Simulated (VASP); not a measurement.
# BeTe (F-43m) in VASP: settings compared

The runs below take BeTe through single point, with PBEsol, r2SCAN.

Everything below comes from runs of VASP 6.6.1. Logs are shortened: lines on timing, memory, paths and dates and some standing lists are left out, and cuts for length are marked.

## Step 1: The crystal as given

Symmetry: F-43m, No. 216, cubic system. Conventional cell: a = 5.605 Å, b = 5.605 Å, c = 5.605 Å, α = 90.00°, β = 90.00°, γ = 90.00°. Be (site symmetry -43m) has 4 Te at 2.43 Å as nearest neighbours. Around Te (site symmetry -43m) lie 4 Be at 2.43 Å.

## Step 2: Single point, PBEsol

File INCAR:

```
PREC = Accurate
ENCUT = 520
EDIFF = 1E-6
ISMEAR = 0
SIGMA = 0.02
LREAL = False
LASPH = True
NELM = 80
ALGO = Normal
ISIF = 2
LWAVE = False
LCHARG = False
GGA = PS
NBANDS = 11
```

File KPOINTS:

```
regular mesh
0
Gamma
  8 8 8
```

File POSCAR:

```
BeTe
1.0
    0.0000000000      2.8023799554      2.8023799554
    2.8023799554      0.0000000000      2.8023799554
    2.8023799554      2.8023799554      0.0000000000
Be Te
1 1
Direct
    0.0000000000      0.0000000000      0.0000000000
    0.2500000000      0.2500000000      0.2500000000
```

Potentials or basis: VASP PAW PBE potentials, release 64 (Be, Te).

Launch:

```sh
$ cat potpaw_PBE.64/Be/POTCAR potpaw_PBE.64/Te/POTCAR > POTCAR
$ mpirun -np 1 vasp_std > vasp.out
```

OUTCAR:

```text
PREC = Accurate
   ENCUT = 520
   EDIFF = 1E-6
   ISMEAR = 0
   LREAL = False
   LASPH = True
   NELM = 80
   ISIF = 2
   GGA = PS

 ion  position               nearest neighbor table
   1  0.000  0.000  0.000-   2 2.43   2 2.43   2 2.43   2 2.43
   2  0.250  0.250  0.250-   1 2.43   1 2.43   1 2.43   1 2.43

  LATTYP: Found a face centered cubic cell.
 ALAT       =     5.6047599108

  Lattice vectors:

 A1 = (   0.0000000000,   2.8023799554,   2.8023799554)
 A2 = (   2.8023799554,   0.0000000000,   2.8023799554)
 A3 = (   2.8023799554,   2.8023799554,   0.0000000000)

Analysis of symmetry for initial positions (statically):
=====================================================================
 Subroutine PRICEL returns:
 Original cell was already a primitive cell.

 Routine SETGRP: Setting up the symmetry group for a
 face centered cubic supercell.

 Subroutine GETGRP returns: Found 24 space group operations
 (whereof 24 operations were pure point group operations)
 out of a pool of 48 trial point group operations.

The static configuration has the point symmetry T_d .

Analysis of symmetry for dynamics (positions and initial velocities):
=====================================================================
 Subroutine PRICEL returns:
 Original cell was already a primitive cell.

 Routine SETGRP: Setting up the symmetry group for a
 face centered cubic supercell.

 Subroutine GETGRP returns: Found 24 space group operations
 (whereof 24 operations were pure point group operations)
 out of a pool of 48 trial point group operations.

The dynamic configuration has the point symmetry T_d .

 Subroutine INISYM returns: Found 24 space group operations
 (whereof 24 operations are pure point group operations),
 and found     1 'primitive' translations

----------------------------------------------------------------------------------------

                                     Primitive cell

  volume of cell :      44.0160

  direct lattice vectors                    reciprocal lattice vectors
     0.000000000  2.802379955  2.802379955    -0.178419775  0.178419775  0.178419775
     2.802379955  0.000000000  2.802379955     0.178419775 -0.178419775  0.178419775
     2.802379955  2.802379955  0.000000000     0.178419775  0.178419775 -0.178419775

  length of vectors
     3.963163740  3.963163740  3.963163740     0.309032115  0.309032115  0.309032115

  position of ions in fractional coordinates (direct lattice)
     0.000000000  0.000000000  0.000000000
     0.250000000  0.250000000  0.250000000

  ion indices of the primitive-cell ions
   primitive index   ion index
                 1           1
                 2           2

----------------------------------------------------------------------------------------

 KPOINTS: regular mesh

Automatic generation of k-mesh.
 Grid dimensions read from file:
 generate k-points for:    8    8    8

 Generating k-lattice:

  Cartesian coordinates                     Fractional coordinates (reciprocal lattice)
    -0.022302472  0.022302472  0.022302472     0.125000000  0.000000000  0.000000000
     0.022302472 -0.022302472  0.022302472     0.000000000  0.125000000  0.000000000
     0.022302472  0.022302472 -0.022302472     0.000000000  0.000000000  0.125000000

  Length of vectors
     0.038629014  0.038629014  0.038629014

  Shift w.r.t. Gamma in fractional coordinates (k-lattice)
     0.000000000  0.000000000  0.000000000

 Subroutine IBZKPT returns following result:
 ===========================================

 Found     29 irreducible k-points:

 Following reciprocal coordinates:
            Coordinates               Weight
  0.000000  0.000000  0.000000      1.000000
  0.125000  0.000000  0.000000      8.000000
  0.250000  0.000000  0.000000      8.000000
  0.375000  0.000000  0.000000      8.000000
  0.500000  0.000000  0.000000      4.000000
  0.125000  0.125000  0.000000      6.000000
[... 16 lines left out ...]
  0.500000  0.250000  0.125000     48.000000
 -0.375000  0.250000  0.125000     24.000000
 [... further k-points ...]
   k-points           NKPTS =     29   k-points in BZ     NKDIM =     29   number of bands    NBANDS=     11
   number of dos      NEDOS =    301   number of ions     NIONS =      2
   total plane-waves  NPLWV =  27000
   dimension x,y,z NGX =    30 NGY =   30 NGZ =   30
   dimension x,y,z NGXF=    60 NGYF=   60 NGZF=   60
   ions per type =               1   1
   NGX,Y,Z   is equivalent  to a cutoff of  12.58, 12.58, 12.58 a.u.
   NGXF,Y,Z  is equivalent  to a cutoff of  25.17, 25.17, 25.17 a.u.
 SYSTEM =  unknown system
   PREC   = accura    normal or accurate (medium, high low for compatibility)
   ISTART =      0    job   : 0-new  1-cont  2-samecut
   ICHARG =      2    charge: 1-file 2-atom 10-const
   ISPIN  =      1    spin polarized calculation?
   LNONCOLLINEAR =      F non collinear calculations
   LSORBIT =      F    spin-orbit coupling
   LASPH  =      T    aspherical Exc in radial PAW
   ENCUT  =  520.0 eV  38.22 Ry    6.18 a.u.   7.37  7.37  7.37*2*pi/ulx,y,z
   NELM   =     80;   NELMIN=  2; NELMDL= -5     # of ELM steps
   EDIFF  = 0.1E-05   stopping-criterion for ELM
   LREAL  =      F    real-space projection
   EDIFFG = 0.1E-04   stopping-criterion for IOM
   NSW    =      0    number of steps for IOM
   IBRION =     -1    ionic relax: 0-MD 1-quasi-New 2-CG
   NFREE  =      0    steps in history (QN), initial steepest desc. (CG)
   ISIF   =      2    stress and relaxation
   ISYM   =      2    0-nonsym 1-usesym 2-fastsym
   POTIM  = 0.5000    time-step for ionic-motion
   TEBEG  =    0.0;   TEEND  =   0.0 temperature during run
   PSTRESS=    0.0 pullay stress
   NELECT =       8.0000    total number of electrons
   NUPDOWN=      -1.0000    fix difference up-down
   EMIN   =  10.00;   EMAX   =-10.00  energy-range for DOS
   EFERMI =   0.00;   METHOD = LEGACY
   ISMEAR =     0;   SIGMA  =   0.02  broadening in eV -4-tet -1-fermi 0-gaus
   EFERMI_NEDOS =   21; number of points for ismear=-14 and -15
   IALGO  =     38    algorithm
   IMIX   =      4    mixing-type and parameters
     AMIX     =   0.40;   BMIX     =  1.00
     AMIX_MAG =   1.60;   BMIX_MAG =  1.00
  volume/ion in A,a.u.               =      22.01       148.52
  Fermi-wavevector in a.u.,A,eV,Ry     =   0.927330  1.752400 11.700216  0.859942
  Thomas-Fermi vector in A             =   2.053389
   LORBIT       =      0    0 simple, 1 ext, 2 COOP (PROOUT), +10 PAW based schemes
   GGA     = PS    functional components
   LHFCALC =     F    Hartree Fock is set to
   AEXX    =    0.0000 exact exchange contribution
   IVDW    =     0    specifies the selected vdW correction
   LEPSILON=     F    determine dielectric tensor
   LRPA    =     F    only Hartree local field effects (RPA)
 non-spin polarized calculation
 Gauss-broadening in eV      SIGMA  =   0.02
  energy-cutoff  :      520.00
  volume of cell :       44.02
 maximum number of plane-waves:      1243
 NGX is ok and might be reduce to    30
   NGX = 15   NGY = 15   NGZ = 15

 number of electron       7.9999999 magnetization

 Free energy of the ion-electron system (eV)
  ---------------------------------------------------
  ext. energy  EPLUGINS =         0.00000000
  ---------------------------------------------------
  free energy    TOTEN  =        -8.21581695 eV

  energy without entropy =       -8.21581695  energy(sigma->0) =       -8.21581695

 E-fermi :   5.3043     XC(G=0):  -9.2594

 val. band max:        5.1666047030   @ k =   0.0000   0.0000   0.0000
 cond. band min:       6.9840623894   @ k =   0.5000   0.5000   0.0000
 fundamental gap:      1.8174576864
 Fermi energy:         5.3042924010

 k-point     1 :       0.0000    0.0000    0.0000
  band No.  band energies     occupation
      1      -7.2628      2.00000
      2       5.1666      2.00000
      3       5.1666      2.00000
      4       5.1666      2.00000
      5       8.7537      0.00000
      6       8.7537      0.00000
      7       8.7537      0.00000
      8       9.0036      0.00000
      9      13.3790      0.00000
     10      15.4392      0.00000
     11      15.4392      0.00000

 k-point     2 :       0.1250    0.0000    0.0000
  band No.  band energies     occupation
      1      -7.1116      2.00000
      2       3.8186      2.00000
      3       4.9241      2.00000
      4       4.9241      2.00000
      5       8.6886      0.00000
      6       9.1051      0.00000
      7       9.1051      0.00000
      8      10.3112      0.00000
      9      13.7981      0.00000
     10      14.4450      0.00000
     11      14.4450      0.00000

 k-point     3 :       0.2500    0.0000    0.0000
  band No.  band energies     occupation
      1      -6.6934      2.00000
      2       1.7714      2.00000
      3       4.4749      2.00000
      4       4.4749      2.00000
      5       8.4701      0.00000
      6       9.6371      0.00000
      7       9.6371      0.00000
      8      12.2156      0.00000
      9      14.1020      0.00000
     10      14.1642      0.00000
     11      14.1642      0.00000

 k-point     4 :       0.3750    0.0000    0.0000
  band No.  band energies     occupation
      1      -6.1582      2.00000
      2       0.1516      2.00000
      3       4.1312      2.00000
      4       4.1312      2.00000
      5       8.2998      0.00000
      6       9.7549      0.00000
      7       9.7549      0.00000
      8      12.8937      0.00000
      9      14.9192      0.00000
     10      15.2376      0.00000
     11      15.2376      0.00000

 k-point     5 :       0.5000    0.0000    0.0000
  band No.  band energies     occupation
      1      -5.8768      2.00000
      2      -0.5023      2.00000
      3       4.0081      2.00000
      4       4.0081      2.00000
      5       8.2395      0.00000
      6       9.7165      0.00000
      7       9.7165      0.00000
      8      12.8268      0.00000
      9      16.0665      0.00000
     10      16.6856      0.00000
     11      16.6856      0.00000
[... 211 lines left out ...]
 k-point    21 :       0.5000    0.5000    0.0000
  band No.  band energies     occupation
      1      -5.3709      2.00000
      2      -0.0410      2.00000
      3       2.4534      2.00000
      4       2.4534      2.00000
      5       6.9841      0.00000
      6       7.7595      0.00000
      7      14.9653      0.00000
      8      14.9653      0.00000
      9      16.7615      0.00000
     10      18.2382      0.00000
     11      18.6065      0.00000

 k-point    22 :       0.3750    0.2500    0.1250
  band No.  band energies     occupation
      1      -6.3471      2.00000
      2       1.5255      2.00000
      3       2.8526      2.00000
      4       3.9069      2.00000
      5       8.7040      0.00000
      6      10.0481      0.00000
      7      10.4698      0.00000
      8      11.4757      0.00000
      9      14.2357      0.00000
     10      15.6739      0.00000
     11      16.3225      0.00000

 k-point    23 :       0.5000    0.2500    0.1250
  band No.  band energies     occupation
      1      -5.8710      2.00000
      2       0.4439      2.00000
      3       2.3086      2.00000
      4       3.4363      2.00000
      5       9.1479      0.00000
      6       9.8260      0.00000
      7      11.0625      0.00000
      8      12.0975      0.00000
      9      15.0067      0.00000
     10      15.4844      0.00000
     11      17.3918      0.00000

 k-point    24 :      -0.3750    0.2500    0.1250
  band No.  band energies     occupation
      1      -5.6293      2.00000
      2      -0.0662      2.00000
      3       2.2003      2.00000
      4       3.2061      2.00000
      5       9.3042      0.00000
      6       9.5202      0.00000
      7      11.8682      0.00000
      8      12.9291      0.00000
      9      13.6102      0.00000
     10      16.7254      0.00000
     11      17.0330      0.00000

 [... further k-points ...]

------------------------ aborting loop because EDIFF is reached ----------------------------------------

  FORCE on cell =-STRESS in cart. coord.  units (eV):
  Direction    XX          YY          ZZ          XY          YZ          ZX
  --------------------------------------------------------------------------------------
  -------------------------------------------------------------------------------------
  Total        0.0717734      0.0717734      0.0717734      0.0000000      0.0000000      0.0000000
  in kB        2.6125397      2.6125397      2.6125397      0.0000000      0.0000000      0.0000000
  external PRESSURE =       2.6125397 kB  Pullay stress =       0.0000000 kB

 VOLUME and BASIS-vectors are now :
 -----------------------------------------------------------------------------
  energy-cutoff  :      520.00
  volume of cell :       44.02
      direct lattice vectors                 reciprocal lattice vectors
     0.000000000  2.802379955  2.802379955    -0.178419775  0.178419775  0.178419775
     2.802379955  0.000000000  2.802379955     0.178419775 -0.178419775  0.178419775
     2.802379955  2.802379955  0.000000000     0.178419775  0.178419775 -0.178419775

 POSITION                                       TOTAL-FORCE (eV/Angst)
 -----------------------------------------------------------------------------------
      0.00000      0.00000      0.00000         0.000000     -0.000000      0.000000
      1.40119      1.40119      1.40119        -0.000000      0.000000     -0.000000
 -----------------------------------------------------------------------------------
    total drift:                                0.000000      0.000000      0.000000

  FREE ENERGIE OF THE ION-ELECTRON SYSTEM (eV)
  ---------------------------------------------------
  free  energy   TOTEN  =        -8.2158169481 eV

  energy  without entropy=       -8.2158169481  energy(sigma->0) =       -8.21581695
```

Wall time 22 s (1 thread of Intel Xeon Platinum 8259CL at 2.50GHz (Skylake/Cascade Lake), shared host); peak memory 0.17 GiB.

What came out:

- Free energy: -8.2158 eV
- Pressure: 0.3 GPa
- Band gap on the k mesh: 1.82 eV, indirect (least direct gap 3.59 eV)

Caveat: the PAW data sets were made with another functional, which shifts forces and pressure a little; spin-orbit coupling is left out, which moves the levels of the heavy elements. A k mesh can miss the band edges.

(Part 1 of 2 ends here.)
